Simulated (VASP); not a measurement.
## PrMnIn under changes of volume

One of the cells (26.073 Å³/atom); the others are scaled copies at fixed shape and fractional positions:

```
Pr In Mn
1.0
     4.87186    0.00000    0.00000
    -2.43593    4.21916    0.00000
     0.00000    0.00000    3.80531
Pr In Mn
1 1 1
Direct
  0.00000 0.00000 0.00000
  0.66667 0.33333 0.50000
  0.33333 0.66667 0.50000
```

The cell comes from a database or a generator and needn't be the stable form of this composition.

* Program: VASP 6.6.1
* Functional: PBE
* Potentials or basis: VASP PAW PBE potentials, release 64 (Pr, In_d, Mn_pv)
* Cutoff: 520 eV
* k mesh: 6 × 6 × 7
* Occupations: fermi-dirac, width 0.05 eV
* Spin: collinear spin, ferromagnetic start
* Starting moments: [2.0, 0.0, 4.0] μB

```tsv
volume (Å³/atom)	energy over the lowest point (meV/atom)	pressure (GPa)	moment (μB per cell)
24.539	?	?	?
25.050	14.64	-0.4	1.24
26.073	0.00	-1.7	1.25
26.584	6.35	-2.4	1.28
27.095	15.04	-3.2	1.30
```

**Question.** What does the run at 24.539 Å³/atom give?

**Answer.** Energy over the lowest point 230.94 meV/atom; pressure 0.0 GPa; moment 3.72 μB per cell.

The energies don't lie on one smooth curve, so no fit is given. The run at 24.539 Å³/atom lies farthest off; its moment of 3.72 μB against 1.24 to 1.30 μB shows that it ended in another magnetic state.

Energies are extrapolated to zero smearing.

Caveats: the magnetic or orbital state may not be the lowest; without U or exact exchange the f levels are misplaced, which can close gaps and shift moments and volumes.

Time and hardware: 5 timed runs behind this (PBE equation of state; inputs of 3 atoms) took 3.3 to 8.6 min of wall time each (median 4 min), on one MPI rank of AMD EPYC 9R45 (Zen 5). Launch command: `mpirun -np 1 vasp_std > vasp.out`. The hosts were shared with other jobs, which can slow a run.
